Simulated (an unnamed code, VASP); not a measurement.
## ZrO2 in two plane-wave programs

Aim: how closely do two programs agree when they are given the same cell, functional and k mesh? The cell is taken from a series of runs on this material, whose earlier steps may have relaxed, scaled, displaced or heated it; both programs get it as it stands.

Calculated with the unnamed code; plane waves, with VASP 6.6.1 beside it; PBEsol.

## (1) Set-up

The structure is tetragonal, space group I4_1/amd (No. 141). Conventional cell: a = 3.999 Å, b = 3.999 Å, c = 10.651 Å, α = 90.00°, β = 90.00°, γ = 90.00°. Zr has 6 O at 2.07 to 2.14 Å nearest. Nearest to O lie 3 Zr at 2.07 to 2.14 Å. Farther neighbours and most contacts between anions are not listed.

## (2) VASP: relaxation of cell and atoms, PBEsol

The relaxed volume is the usual yardstick between codes: in a stiff, nearly cubic crystal its relative difference is about their pressure difference at one cell divided by the bulk modulus.

Lines of VASP's logs that name or quote its potential files are left out.

Input file INCAR:

```
SYSTEM = ZrO2
PREC = Accurate
ENCUT = 600
EDIFF = 1E-07
NELM = 120
ISMEAR = 0
SIGMA = 0.01
LREAL = .FALSE.
ALGO = Normal
GGA = PS
NBANDS = 30
LASPH = .TRUE.
LORBIT = 11
LWAVE = .FALSE.
LCHARG = .FALSE.
ISIF = 3
IBRION = 2
NSW = 80
EDIFFG = -0.005
GGA_COMPAT = .FALSE.
NELMIN = 4
EFERMI = MIDGAP
KPAR = 2
```

Input file POSCAR:

```
ZrO2
1.0
   -1.9993000000      1.9993000000      5.3257350000
    1.9993000000     -1.9993000000      5.3257350000
    1.9993000000      1.9993000000     -5.3257350000
Zr O
2 4
Direct
    0.0000000000      0.0000000000      0.0000000000
    0.7499999531      0.2499999531      0.5000000000
    0.7986373712      0.7986373712      0.0000000000
    0.2013625349      0.2013625349      0.0000000000
    0.9513625819      0.4513625819      0.5000000000
    0.5486374181      0.0486374181      0.5000000000
```

Input file KPOINTS:

```
Automatic mesh
0
Gamma
8 8 8
0 0 0
```

PAW data sets: Zr_sv and O (PBE family, release 64).

Run with:

```console
$ mpirun -np 2 vasp_std
```

Numbers of over 12 decimals in the logs are rounded to 6 here.

The log of the run:

```text
[banner, memory and clock lines left out]
running    2 mpi-ranks, on    1 nodes
 distrk:  each k-point on    1 cores,    2 groups
 distr:  one band on    1 cores,    1 groups

 POSCAR found type information on POSCAR ZrO
 POSCAR found :  2 types and       6 ions
|                                                                             |
|               ----> ADVICE to this user running VASP <----                  |
|                                                                             |
|     You enforced a specific xc type in the INCAR file but a different       |
|     [... a line on the potential file left out ...]
|     I HOPE YOU KNOW WHAT YOU ARE DOING!                                     |
|                                                                             |

 LDA part: xc-table for (Slater+PW92), standard interpolation
 POSCAR, INCAR and KPOINTS ok, starting setup
 FFT: planning ... GRIDC
 FFT: planning ... GRID_SOFT
 FFT: planning ... GRID
 WAVECAR not read
 entering main loop
       N       E                     dE             d eps       ncg     rms          rms(c)
DAV:   1     0.491116833014E+03    0.49112E+03   -0.29066E+04  3540   0.178E+03
DAV:   2    -0.355305455548E+02   -0.52665E+03   -0.50851E+03  4690   0.445E+02
DAV:   3    -0.690423429763E+02   -0.33512E+02   -0.33348E+02  5204   0.110E+02
DAV:   4    -0.708839134417E+02   -0.18416E+01   -0.18398E+01  5296   0.205E+01
DAV:   5    -0.709453993569E+02   -0.61486E-01   -0.61483E-01  4458   0.293E+00    0.398E+01
DAV:   6    -0.598189372972E+02    0.11126E+02   -0.58551E+01  4448   0.486E+01    0.172E+01
DAV:   7    -0.598609963717E+02   -0.42059E-01   -0.46387E+00  4996   0.118E+01    0.103E+01
DAV:   8    -0.598354330170E+02    0.25563E-01   -0.51653E-01  4148   0.503E+00    0.117E+00
DAV:   9    -0.598259775499E+02    0.94555E-02   -0.11925E-01  4676   0.187E+00    0.642E-01
DAV:  10    -0.598274175489E+02   -0.14400E-02   -0.25157E-02  4254   0.128E+00    0.400E-01
DAV:  11    -0.598270094728E+02    0.40808E-03   -0.37008E-03  4198   0.492E-01    0.104E-01
DAV:  12    -0.598270439725E+02   -0.34500E-04   -0.25992E-04  4570   0.110E-01    0.348E-02
DAV:  13    -0.598270527619E+02   -0.87894E-05   -0.24236E-05  4472   0.334E-02    0.897E-03
DAV:  14    -0.598270536365E+02   -0.87456E-06   -0.15253E-06  4792   0.758E-03    0.264E-03
DAV:  15    -0.598270536819E+02   -0.45483E-07   -0.39265E-07  3816   0.326E-03
   1 F= -.59827054E+02 E0= -.59827054E+02  d E =-.598271E+02
 curvature:   0.00 expect dE= 0.000E+00 dE for cont linesearch  0.000E+00
 trial: gam= 0.00000 g(F)=  0.885E-05 g(S)=  0.405E-03 ort = 0.000E+00 (trialstep = 0.100E+01)
 search vector abs. value=  0.414E-03
 bond charge predicted
       N       E                     dE             d eps       ncg     rms          rms(c)
DAV:   1    -0.598296113677E+02   -0.25577E-02   -0.95369E-02  3666   0.251E+00    0.656E-01
DAV:   2    -0.598275151505E+02    0.20962E-02   -0.10495E-02  4390   0.636E-01    0.268E-01
DAV:   3    -0.598269232542E+02    0.59190E-03   -0.17130E-03  5290   0.313E-01    0.545E-02
DAV:   4    -0.598269129005E+02    0.10354E-04   -0.45074E-04  5424   0.105E-01    0.446E-02
DAV:   5    -0.598269300046E+02   -0.17104E-04   -0.31868E-05  5452   0.249E-02    0.276E-02
DAV:   6    -0.598269403195E+02   -0.10315E-04   -0.41969E-05  5878   0.302E-02    0.452E-03
DAV:   7    -0.598269403175E+02    0.19809E-08   -0.36614E-06  4970   0.105E-02    0.196E-03
DAV:   8    -0.598269400532E+02    0.26432E-06   -0.19478E-07  2816   0.257E-03    0.678E-04
DAV:   9    -0.598269398997E+02    0.15353E-06   -0.32827E-08  2070   0.138E-03    0.896E-05
DAV:  10    -0.598269398998E+02   -0.10823E-09   -0.11306E-08  2064   0.570E-04
   2 F= -.59826940E+02 E0= -.59826940E+02  d E =0.113782E-03
 trial-energy change:    0.000114  1 .order    0.000112   -0.000414    0.000637
 step:   0.3909(harm=  0.3939)  dis= 0.00013  next Energy=   -59.827134 (dE=-0.808E-04)
 bond charge predicted
       N       E                     dE             d eps       ncg     rms          rms(c)
DAV:   1    -0.598281250858E+02   -0.11852E-02   -0.35436E-02  3624   0.153E+00    0.400E-01
DAV:   2    -0.598273370705E+02    0.78802E-03   -0.38887E-03  4258   0.388E-01    0.163E-01
DAV:   3    -0.598271146467E+02    0.22242E-03   -0.63600E-04  5264   0.192E-01    0.332E-02
DAV:   4    -0.598271134519E+02    0.11947E-05   -0.16029E-04  5382   0.630E-02    0.271E-02
DAV:   5    -0.598271232610E+02   -0.98091E-05   -0.11763E-05  5516   0.150E-02    0.167E-02
DAV:   6    -0.598271335052E+02   -0.10244E-04   -0.15074E-05  5880   0.179E-02    0.260E-03
DAV:   7    -0.598271335372E+02   -0.32056E-07   -0.12559E-06  4524   0.615E-03    0.116E-03
DAV:   8    -0.598271337493E+02   -0.21206E-06   -0.57443E-08  1978   0.156E-03    0.350E-04
DAV:   9    -0.598271338482E+02   -0.98897E-07   -0.23389E-08  1956   0.982E-04
   3 F= -.59827134E+02 E0= -.59827134E+02  d E =-.801662E-04
 curvature:  -0.20 expect dE=-0.399E-07 dE for cont linesearch -0.675E-10
 trial: gam= 0.00140 g(F)=  0.193E-06 g(S)=  0.921E-08 ort =-0.377E-06 (trialstep = 0.878E+00)
 search vector abs. value=  0.202E-06
 reached required accuracy - stopping structural energy minimisation
```

From OUTCAR (step 2):

```text
ion  position               nearest neighbor table
   1  0.000  0.000  0.000-   5 2.07   6 2.07   6 2.07   5 2.07   4 2.14   3 2.14   2 3.33   2 3.33
                             2 3.33   2 3.33
   2  0.750  0.250  0.500-   3 2.07   3 2.07   4 2.07   4 2.07   6 2.14   5 2.14   1 3.33   1 3.33
                             1 3.33   1 3.33
   3  0.799  0.799  0.000-   2 2.07   2 2.07   1 2.14
   4  0.201  0.201  0.000-   2 2.07   2 2.07   1 2.14
   5  0.951  0.451  0.500-   1 2.07   1 2.07   2 2.14
   6  0.549  0.049  0.500-   1 2.07   1 2.07   2 2.14

  LATTYP: Found a body centered tetragonal cell.
 ALAT       =     3.9986000000
 C/A-ratio  =     2.6637998299

 Subroutine GETGRP returns: Found 16 space group operations
 (whereof  8 operations were pure point group operations)

The static configuration has the point symmetry D_2d.
 The point group associated with its full space group is D_4h.

 Found     59 irreducible k-points:

   k-points           NKPTS =     59   k-points in BZ     NKDIM =     59   number of bands    NBANDS=     30

   dimension x,y,z NGX =    48 NGY =   48 NGZ =   48
   dimension x,y,z NGXF=    96 NGYF=   96 NGZF=   96

   ENCUT  =  600.0 eV  44.10 Ry    6.64 a.u.  12.04 12.04 12.04*2*pi/ulx,y,z

   NELECT =      48.0000    total number of electrons

 k-points in reciprocal lattice and weights: Automatic mesh
   0.00000000  0.00000000  0.00000000       0.002
   0.12500000  0.00000000  0.00000000       0.016
   0.25000000  0.00000000  0.00000000       0.016
   0.37500000 -0.00000000  0.00000000       0.016
   0.50000000  0.00000000  0.00000000       0.008
   0.12500000  0.12500000  0.00000000       0.016
   0.25000000  0.12500000  0.00000000       0.031
   0.37500000  0.12500000  0.00000000       0.031
   0.50000000  0.12500000  0.00000000       0.031
[...]
-0.37500000 -0.37500000  0.37500000       0.004
   0.50000000  0.50000000  0.50000000       0.002

 average (electrostatic) potential at core
       1 -78.4076       2 -78.4076       3 -69.8337       4 -69.8337       5 -69.8337
       6 -69.8337

 E-fermi :   5.0103

 k-point     1 :       0.0000    0.0000    0.0000
  band No.  band energies     occupation
    ...
     20       2.3280      2.00000
     21       2.7633      2.00000
     22       2.7633      2.00000
     23       2.7874      2.00000
     24       2.7874      2.00000
     25       6.9563      0.00000
     26       8.0710      0.00000
     27       8.6693      0.00000
     28       9.4925      0.00000
     29       9.4925      0.00000
    ...

 k-point     2 :       0.1250    0.0000    0.0000
  band No.  band energies     occupation
    ...
     20       2.4011      2.00000
     21       2.4517      2.00000
     22       2.5507      2.00000
     23       2.7662      2.00000
     24       2.7978      2.00000
     25       7.2673      0.00000
     26       8.1495      0.00000
     27       8.9780      0.00000
     28       9.1500      0.00000
     29       9.2535      0.00000
    ...

 k-point     3 :       0.2500    0.0000    0.0000
  band No.  band energies     occupation
    ...
     20       1.8956      2.00000
     21       2.1385      2.00000
     22       2.4797      2.00000
     23       2.7424      2.00000
     24       2.7997      2.00000
     25       7.9036      0.00000
     26       8.4058      0.00000
     27       8.6095      0.00000
     28       8.8437      0.00000
     29       9.5804      0.00000
    ...

  Total        0.0007093      0.0007093     -0.0003736      0.0000000     -0.0000000      0.0000000
  in kB        0.0133293      0.0133293     -0.0070203      0.0000000     -0.0000000      0.0000000
  external PRESSURE =       0.0065461 kB  Pullay stress =       0.0000000 kB

  energy-cutoff  :      600.00
  volume of cell :       85.26
      direct lattice vectors                 reciprocal lattice vectors
    -2.000055707  2.000055707  5.328188020     0.000000000  0.249993037  0.093840532
     2.000055707 -2.000055707  5.328188020     0.249993037  0.000000000  0.093840532
     2.000055707  2.000055707 -5.328188020     0.249993037  0.249993037  0.000000000

 POSITION                                       TOTAL-FORCE (eV/Angst)
 -----------------------------------------------------------------------------------
      0.00000     -0.00000      0.00000         0.000000     -0.000000      0.000000
      0.00000      2.00006      2.66409        -0.000000      0.000000      0.000000
      0.00000      0.00000      8.51045         0.000000      0.000000      0.001001
      0.00000      0.00000      2.14592         0.000000     -0.000000     -0.001001
      0.00000      2.00006      4.81002        -0.000000     -0.000000     -0.001001
      0.00000      2.00006      0.51817         0.000000      0.000000      0.001001
 -----------------------------------------------------------------------------------
    total drift:                                0.000000      0.000000      0.001979

  FREE ENERGIE OF THE ION-ELECTRON SYSTEM (eV)
  ---------------------------------------------------
  free  energy   TOTEN  =       -59.8271338482 eV

  energy  without entropy=      -59.8271338482  energy(sigma->0) =      -59.82713385

 reached required accuracy - stopping structural energy minimisation

 total charge
# of ion       s       p       d       tot
------------------------------------------
    1        2.194   6.070   1.443   9.707
    2        2.194   6.070   1.443   9.707
    3        1.557   3.512   0.000   5.069
    4        1.557   3.512   0.000   5.069
    5        1.557   3.512   0.000   5.069
    6        1.557   3.512   0.000   5.069
--------------------------------------------------
tot         10.616  26.187   2.886  39.690

[... 3 further parts left out ...]
```

(Continued in part 2 of 2.)

[Lines on the potential files, build, host, timing and source positions are cut from VASP's logs without a mark.]

[Logs are printed without paths, hosts, clocks, repeated set-up lines and the standing remarks that a program may print on its own settings, such as how far it seeks lower states.]

[Hosts, paths, dates, database ids (printed as entryN), source tags and the programs' standing remarks are cut or masked in the printed files.]

[VASP runs that did not converge can be left out without a line of their own.]
